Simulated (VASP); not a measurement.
# TiRh3 (P1) in VASP: notebook

Runs on TiRh3. Level: PBEsol. Tasks: single point.

All numbers are computed with VASP 6.6.1; they aren't measurements. Logs are shortened: lines on timing, memory, paths and dates and some standing lists are left out, and cuts for length are marked.

## (1) The cell of the first run

The typed cell holds 4 atoms: a = 3.822 Å, b = 3.822 Å, c = 3.822 Å, α = 90.00°, β = 90.00°, γ = 90.00°.

## (2) Single point, PBEsol

INCAR reads:

```
SYSTEM = TiRh3
ALGO = Normal
EDIFF = 1E-6
ENCUT = 500
GGA = PS
GGA_COMPAT = .FALSE.
ISIF = 2
ISMEAR = -1
LASPH = .TRUE.
LCHARG = .FALSE.
LREAL = .FALSE.
LWAVE = .FALSE.
NBANDS = 36
NELM = 120
PREC = Accurate
SIGMA = 0.1
```

KPOINTS reads:

```
k-points
0
G
  3 3 3
  0 0 0
```

POSCAR reads:

```
TiRh3
1.0
    3.8220000000      0.0000000000      0.0000000000
    0.0000000000      3.8220000000      0.0000000000
    0.0000000000      0.0000000000      3.8220000000
Ti Rh
1 3
Direct
    0.0536943198      0.0179114653     -0.0055743799
   -0.0008625379      0.4969794115      0.5116976117
    0.4856302586      0.0018181573      0.4888491506
    0.4902559433      0.4928707738      0.0020461906
```

Potentials or basis: VASP PAW PBE potentials, release 64 (Ti_sv, Rh_pv).

Started as:

```sh
$ cat potpaw_PBE.64/Ti_sv/POTCAR potpaw_PBE.64/Rh_pv/POTCAR > POTCAR
$ mpirun -np 1 vasp_std > vasp.out
```

OUTCAR:

```text
SYSTEM = TiRh3
   EDIFF = 1E-6
   ENCUT = 500
   GGA = PS
   ISIF = 2
   ISMEAR = -1
   LASPH = .TRUE.
   LREAL = .FALSE.
   NELM = 120
   PREC = Accurate

 ion  position               nearest neighbor table
   1  0.054  0.018  0.994-   4 2.47   3 2.51   3 2.54   2 2.61   4 2.61   2 2.70   2 2.72   2 2.81
                             4 2.82   3 2.88   3 2.91   4 2.94
   2  0.999  0.497  0.512-   1 2.61   4 2.65   3 2.65   3 2.68   4 2.70   1 2.70   4 2.71   1 2.72
                             3 2.73   4 2.75   3 2.75   1 2.81
   3  0.486  0.002  0.489-   1 2.51   1 2.54   4 2.64   2 2.65   2 2.68   4 2.69   4 2.71   2 2.73
                             2 2.75   4 2.76   1 2.88   1 2.91
   4  0.490  0.493  0.002-   1 2.47   1 2.61   3 2.64   2 2.65   3 2.69   2 2.70   2 2.71   3 2.71
                             2 2.75   3 2.76   1 2.82   1 2.94

  LATTYP: Found a simple cubic cell.
 ALAT       =     3.8220000000

  Lattice vectors:

 A1 = (   3.8220000000,   0.0000000000,   0.0000000000)
 A2 = (   0.0000000000,   3.8220000000,   0.0000000000)
 A3 = (   0.0000000000,   0.0000000000,   3.8220000000)

Analysis of symmetry for initial positions (statically):
=====================================================================
 Subroutine PRICEL returns:
 Original cell was already a primitive cell.

 Routine SETGRP: Setting up the symmetry group for a
 simple cubic supercell.

 Subroutine GETGRP returns: Found  1 space group operations
 (whereof  1 operations were pure point group operations)
 out of a pool of 48 trial point group operations.

The static configuration has the point symmetry C_1 .

Analysis of symmetry for dynamics (positions and initial velocities):
=====================================================================
 Subroutine PRICEL returns:
 Original cell was already a primitive cell.

 Routine SETGRP: Setting up the symmetry group for a
 simple cubic supercell.

 Subroutine GETGRP returns: Found  1 space group operations
 (whereof  1 operations were pure point group operations)
 out of a pool of 48 trial point group operations.

The dynamic configuration has the point symmetry C_1 .

 Subroutine INISYM returns: Found  1 space group operations
 (whereof  1 operations are pure point group operations),
 and found     1 'primitive' translations

----------------------------------------------------------------------------------------

                                     Primitive cell

  volume of cell :      55.8306

  direct lattice vectors                    reciprocal lattice vectors
     3.822000000  0.000000000  0.000000000     0.261643119  0.000000000  0.000000000
     0.000000000  3.822000000  0.000000000     0.000000000  0.261643119  0.000000000
     0.000000000  0.000000000  3.822000000     0.000000000  0.000000000  0.261643119

  length of vectors
     3.822000000  3.822000000  3.822000000     0.261643119  0.261643119  0.261643119

  position of ions in fractional coordinates (direct lattice)
     0.053694320  0.017911465  0.994425620
     0.999137462  0.496979411  0.511697612
     0.485630259  0.001818157  0.488849151
     0.490255943  0.492870774  0.002046191

  ion indices of the primitive-cell ions
   primitive index   ion index
                 1           1
                 2           2
                 3           3
                 4           4

----------------------------------------------------------------------------------------

 KPOINTS: k-points

Automatic generation of k-mesh.
 Grid dimensions read from file:
 generate k-points for:    3    3    3

 Generating k-lattice:

  Cartesian coordinates                     Fractional coordinates (reciprocal lattice)
     0.087214373  0.000000000  0.000000000     0.333333333  0.000000000  0.000000000
     0.000000000  0.087214373  0.000000000     0.000000000  0.333333333  0.000000000
     0.000000000  0.000000000  0.087214373     0.000000000  0.000000000  0.333333333

  Length of vectors
     0.087214373  0.087214373  0.087214373

  Shift w.r.t. Gamma in fractional coordinates (k-lattice)
     0.000000000  0.000000000  0.000000000

 Subroutine IBZKPT returns following result:
 ===========================================

 Found     14 irreducible k-points:

 Following reciprocal coordinates:
            Coordinates               Weight
  0.000000  0.000000  0.000000      1.000000
  0.333333  0.000000  0.000000      2.000000
  0.000000  0.333333  0.000000      2.000000
  0.000000  0.000000  0.333333      2.000000
  0.333333  0.333333  0.000000      2.000000
  0.000000  0.333333  0.333333      2.000000
  0.333333  0.000000  0.333333      2.000000
 -0.333333  0.333333  0.000000      2.000000
 -0.333333  0.000000  0.333333      2.000000
  0.000000 -0.333333  0.333333      2.000000
  0.333333  0.333333  0.333333      2.000000
 -0.333333  0.333333  0.333333      2.000000
 -0.333333 -0.333333  0.333333      2.000000
  0.333333 -0.333333  0.333333      2.000000
   k-points           NKPTS =     14   k-points in BZ     NKDIM =     14   number of bands    NBANDS=     36
   number of dos      NEDOS =    301   number of ions     NIONS =      4
   total plane-waves  NPLWV =  21952
   dimension x,y,z NGX =    28 NGY =   28 NGZ =   28
   dimension x,y,z NGXF=    56 NGYF=   56 NGZF=   56
   ions per type =               1   3
   NGX,Y,Z   is equivalent  to a cutoff of  12.18, 12.18, 12.18 a.u.
   NGXF,Y,Z  is equivalent  to a cutoff of  24.36, 24.36, 24.36 a.u.
 SYSTEM =  TiRh3
   PREC   = accura    normal or accurate (medium, high low for compatibility)
   ISTART =      0    job   : 0-new  1-cont  2-samecut
   ICHARG =      2    charge: 1-file 2-atom 10-const
   ISPIN  =      1    spin polarized calculation?
   LNONCOLLINEAR =      F non collinear calculations
   LSORBIT =      F    spin-orbit coupling
   LASPH  =      T    aspherical Exc in radial PAW
   ENCUT  =  500.0 eV  36.75 Ry    6.06 a.u.   6.97  6.97  6.97*2*pi/ulx,y,z
   NELM   =    120;   NELMIN=  2; NELMDL= -5     # of ELM steps
   EDIFF  = 0.1E-05   stopping-criterion for ELM
   LREAL  =      F    real-space projection
   EDIFFG = 0.1E-04   stopping-criterion for IOM
   NSW    =      0    number of steps for IOM
   IBRION =     -1    ionic relax: 0-MD 1-quasi-New 2-CG
   NFREE  =      0    steps in history (QN), initial steepest desc. (CG)
   ISIF   =      2    stress and relaxation
   ISYM   =      2    0-nonsym 1-usesym 2-fastsym
   POTIM  = 0.5000    time-step for ionic-motion
   TEBEG  =    0.0;   TEEND  =   0.0 temperature during run
   PSTRESS=    0.0 pullay stress
   NELECT =      57.0000    total number of electrons
   NUPDOWN=      -1.0000    fix difference up-down
   EMIN   =  10.00;   EMAX   =-10.00  energy-range for DOS
   EFERMI =   0.00;   METHOD = LEGACY
   ISMEAR =    -1;   SIGMA  =   0.10  broadening in eV -4-tet -1-fermi 0-gaus
   EFERMI_NEDOS =   21; number of points for ismear=-14 and -15
   IALGO  =     38    algorithm
   IMIX   =      4    mixing-type and parameters
     AMIX     =   0.40;   BMIX     =  1.00
     AMIX_MAG =   1.60;   BMIX_MAG =  1.00
  volume/ion in A,a.u.               =      13.96        94.19
  Fermi-wavevector in a.u.,A,eV,Ry     =   1.648450  3.115119 36.972298  2.717387
  Thomas-Fermi vector in A             =   2.737737
   LORBIT       =      0    0 simple, 1 ext, 2 COOP (PROOUT), +10 PAW based schemes
   GGA     = PS    functional components
   LHFCALC =     F    Hartree Fock is set to
   AEXX    =    0.0000 exact exchange contribution
   IVDW    =     0    specifies the selected vdW correction
   LEPSILON=     F    determine dielectric tensor
   LRPA    =     F    only Hartree local field effects (RPA)
 non-spin polarized calculation
  energy-cutoff  :      500.00
  volume of cell :       55.83
 maximum number of plane-waves:      1426
   NGX = 13   NGY = 13   NGZ = 13

 number of electron      57.0000009 magnetization

 Free energy of the ion-electron system (eV)
  ---------------------------------------------------
  ext. energy  EPLUGINS =         0.00000000
  ---------------------------------------------------
  free energy    TOTEN  =       -35.09721338 eV

  energy without entropy =      -34.88446038  energy(sigma->0) =      -34.99083688

 E-fermi :  11.1284     XC(G=0): -13.7496

 val. band max:       11.1253059341   @ k =   0.0000  -0.3333   0.3333
 cond. band min:      11.1284989099   @ k =   0.3333  -0.3333   0.3333
 fundamental gap:      0.0031929758
 Fermi energy:        11.1283551933

 k-point     1 :       0.0000    0.0000    0.0000
  band No.  band energies     occupation
      1     -45.6181      2.00000
      2     -35.4118      2.00000
      3     -35.4033      2.00000
      4     -35.3807      2.00000
      5     -35.1177      2.00000
      6     -35.0876      2.00000
[... 28 lines left out ...]
     35      14.7387      0.00000
     36      14.8094      0.00000

 k-point     2 :       0.3333    0.0000    0.0000
  band No.  band energies     occupation
      1     -45.6189      2.00000
      2     -35.3579      2.00000
      3     -35.3532      2.00000
      4     -35.2751      2.00000
      5     -35.1267      2.00000
      6     -35.0904      2.00000
[... 28 lines left out ...]
     35      14.3440      0.00000
     36      18.6984      0.00000

 k-point     3 :       0.0000    0.3333    0.0000
  band No.  band energies     occupation
      1     -45.6191      2.00000
      2     -35.3430      2.00000
      3     -35.3331      2.00000
      4     -35.2833      2.00000
      5     -35.1456      2.00000
      6     -35.1319      2.00000
[... 28 lines left out ...]
     35      14.4050      0.00000
     36      18.7115      0.00000

 k-point     4 :       0.0000    0.0000    0.3333
  band No.  band energies     occupation
      1     -45.6192      2.00000
      2     -35.3428      2.00000
      3     -35.3173      2.00000
      4     -35.2904      2.00000
      5     -35.1582      2.00000
      6     -35.1241      2.00000
[... 28 lines left out ...]
     35      14.4190      0.00000
     36      18.6995      0.00000

 k-point     5 :       0.3333    0.3333    0.0000
  band No.  band energies     occupation
      1     -45.6188      2.00000
      2     -35.3677      2.00000
      3     -35.2778      2.00000
      4     -35.2493      2.00000
      5     -35.1877      2.00000
      6     -35.1493      2.00000
[... 28 lines left out ...]
     35      14.7365      0.00000
     36      15.7476      0.00000

 k-point     6 :       0.0000    0.3333    0.3333
  band No.  band energies     occupation
      1     -45.6191      2.00000
      2     -35.3831      2.00000
      3     -35.2928      2.00000
      4     -35.2569      2.00000
      5     -35.1722      2.00000
      6     -35.1320      2.00000
[... 28 lines left out ...]
     35      14.7320      0.00000
     36      15.7624      0.00000

 k-point     7 :       0.3333    0.0000    0.3333
  band No.  band energies     occupation
      1     -45.6189      2.00000
      2     -35.3652      2.00000
      3     -35.2809      2.00000
      4     -35.2584      2.00000
      5     -35.1959      2.00000
      6     -35.1204      2.00000
[... 28 lines left out ...]
     35      14.6610      0.00000
     36      15.8062      0.00000

 k-point     8 :      -0.3333    0.3333    0.0000
  band No.  band energies     occupation
      1     -45.6188      2.00000
      2     -35.3484      2.00000
      3     -35.2785      2.00000
      4     -35.2642      2.00000
      5     -35.2221      2.00000
      6     -35.1279      2.00000
[... 28 lines left out ...]
     35      14.6787      0.00000
     36      15.8462      0.00000

 k-point     9 :      -0.3333    0.0000    0.3333
  band No.  band energies     occupation
      1     -45.6189      2.00000
      2     -35.3599      2.00000
      3     -35.2861      2.00000
      4     -35.2561      2.00000
      5     -35.1994      2.00000
      6     -35.1251      2.00000
[... 28 lines left out ...]
     35      14.7614      0.00000
     36      15.7683      0.00000

 k-point    10 :       0.0000   -0.3333    0.3333
  band No.  band energies     occupation
      1     -45.6192      2.00000
      2     -35.3810      2.00000
      3     -35.2990      2.00000
      4     -35.2567      2.00000
      5     -35.1655      2.00000
      6     -35.1284      2.00000
[... 28 lines left out ...]
     35      14.7094      0.00000
     36      15.7591      0.00000

 k-point    11 :       0.3333    0.3333    0.3333
  band No.  band energies     occupation
      1     -45.6178      2.00000
      2     -35.4771      2.00000
      3     -35.3236      2.00000
      4     -35.2863      2.00000
      5     -35.2726      2.00000
      6     -35.0633      2.00000
[... 28 lines left out ...]
     35      15.3298      0.00000
     36      15.4986      0.00000

 k-point    12 :      -0.3333    0.3333    0.3333
  band No.  band energies     occupation
      1     -45.6177      2.00000
      2     -35.4693      2.00000
      3     -35.3319      2.00000
      4     -35.2834      2.00000
      5     -35.2757      2.00000
      6     -35.0616      2.00000
[... 28 lines left out ...]
     35      15.2582      0.00000
     36      15.4521      0.00000

 k-point    13 :      -0.3333   -0.3333    0.3333
  band No.  band energies     occupation
      1     -45.6178      2.00000
      2     -35.4744      2.00000
      3     -35.3260      2.00000
      4     -35.2861      2.00000
      5     -35.2722      2.00000
      6     -35.0658      2.00000
[... 28 lines left out ...]
     35      15.3050      0.00000
     36      15.5005      0.00000

 k-point    14 :       0.3333   -0.3333    0.3333
  band No.  band energies     occupation
      1     -45.6178      2.00000
      2     -35.4703      2.00000
      3     -35.3343      2.00000
      4     -35.2833      2.00000
      5     -35.2733      2.00000
      6     -35.0557      2.00000
[... 28 lines left out ...]
     35      15.2850      0.00000
     36      15.4856      0.00000

------------------------ aborting loop because EDIFF is reached ----------------------------------------

  FORCE on cell =-STRESS in cart. coord.  units (eV):
  Direction    XX          YY          ZZ          XY          YZ          ZX
  --------------------------------------------------------------------------------------
  -------------------------------------------------------------------------------------
  Total        0.2573547      0.1304791      0.0135561      0.4018185     -0.2055695      0.2668616
  in kB        7.3853431      3.7443753      0.3890208     11.5310392     -5.8992550      7.6581621
  external PRESSURE =       3.8395798 kB  Pullay stress =       0.0000000 kB

 VOLUME and BASIS-vectors are now :
 -----------------------------------------------------------------------------
  energy-cutoff  :      500.00
  volume of cell :       55.83
      direct lattice vectors                 reciprocal lattice vectors
     3.822000000  0.000000000  0.000000000     0.261643119  0.000000000  0.000000000
     0.000000000  3.822000000  0.000000000     0.000000000  0.261643119  0.000000000
     0.000000000  0.000000000  3.822000000     0.000000000  0.000000000  0.261643119

 POSITION                                       TOTAL-FORCE (eV/Angst)
 -----------------------------------------------------------------------------------
      0.20522      0.06846      3.80069        -1.265864     -0.459133      0.066403
      3.81870      1.89946      1.95571        -0.552749      0.260058     -0.496022
      1.85608      0.00695      1.86838         0.994544     -0.371221      0.538306
      1.87376      1.88375      0.00782         0.824069      0.570295     -0.108687
 -----------------------------------------------------------------------------------
    total drift:                                0.000286      0.000266      0.000025

  FREE ENERGIE OF THE ION-ELECTRON SYSTEM (eV)
  ---------------------------------------------------
  free  energy   TOTEN  =       -35.0972133795 eV

  energy  without entropy=      -34.8844603755  energy(sigma->0) =      -34.99083688
```

It took 20 s on 1 thread of Intel Xeon 8481C, shared host; peak memory 0.17 GiB.

Results:

```yaml
Free_energy: -35.0972 eV
Pressure: 0.4 GPa
Largest_force: 1.348 eV/Å
Band_gap_on_the_k_mesh: zero (an odd number of electrons rules out a gap without spin polarisation)
```

Forces in eV/Å, atoms in the order of the input:
```
Ti  -1.266 -0.459  0.066
Rh  -0.553  0.260 -0.496
Rh   0.995 -0.371  0.538
Rh   0.824  0.570 -0.109
```

Caveat: the k points lie up to 0.55 Å⁻¹ apart, too coarse for converged energies and pressures of a metal; the PAW data sets were made with another functional, which shifts forces and pressure a little.

## (3) Single point, PBEsol

INCAR reads:

```
ALGO     = Normal         # electronic algorithm
EDIFF    = 1E-6           # SCF threshold, eV
ENCUT    = 500            # plane-wave cutoff, eV
GGA      = PS             # functional
GGA_COMPAT= False        
ISIF     = 2              # what is computed and relaxed
ISMEAR   = -1             # smearing method
LASPH    = True           # aspherical terms in the spheres
LCHARG   = False          # write CHGCAR
LREAL    = False          # projectors in reciprocal space
LWAVE    = False          # write WAVECAR
NBANDS   = 36             # bands
NELM     = 120            # most SCF steps
PREC     = Accurate       # precision mode
SIGMA    = 0.1            # smearing width, eV
```

KPOINTS reads:

```
k-points
0
Gamma
  3 3 3
```

POSCAR reads:

```
TiRh3
1.0
    3.8220000000      0.0000000000      0.0000000000
    0.0000000000      3.8220000000      0.0000000000
    0.0000000000      0.0000000000      3.8220000000
Ti Rh
1 3
Direct
    0.0513786187      0.0171701221     -0.0052818594
   -0.0005012986      0.4970427137      0.5111508929
    0.4860998081      0.0018883732      0.4893455943
    0.4905023378      0.4930821009      0.0019603987
```

Potentials or basis: VASP PAW PBE potentials, release 64 (Ti_sv, Rh_pv).

Started as:

```sh
$ cat potpaw_PBE.64/Ti_sv/POTCAR potpaw_PBE.64/Rh_pv/POTCAR > POTCAR
$ mpirun -np 1 vasp_std > vasp.out
```

Wall time 16 s (1 thread of Intel Xeon 8481C, shared host); peak memory 0.17 GiB.

Results (log left out):

| Property | Result |
| --- | --- |
| Free energy | -35.1137 eV |
| Pressure | 0.1 GPa |
| Largest force | 1.284 eV/Å |
| Band gap on the k mesh | zero (an odd number of electrons rules out a gap without spin polarisation) |

Forces in eV/Å, atoms in the order of the input:
```
Ti  -1.206 -0.437  0.065
Rh  -0.552  0.256 -0.472
Rh   0.961 -0.364  0.510
Rh   0.797  0.545 -0.103
```

Stress tensor (GPa, compression positive):
```
 0.46  1.06  0.71
 1.06  0.10 -0.55
 0.71 -0.55 -0.21
```

Levels at points of the mesh, in eV from the Fermi level:
| k point | band 25 | band 26 | band 27 | band 28 | band 29 | band 30 | band 31 | band 32 | band 33 | band 34 |
| --- | --- | --- | --- | --- | --- | --- | --- | --- | --- | --- |
| (0.00, 0.00, 0.00) | -0.25 | 0.77 | 1.23 | 1.26 | 1.27 | 2.13 | 2.54 | 3.12 | 3.17 | 3.25 |

Caveat: the k points lie up to 0.55 Å⁻¹ apart, too coarse for converged energies and pressures of a metal; the PAW data sets were made with another functional, which shifts forces and pressure a little.
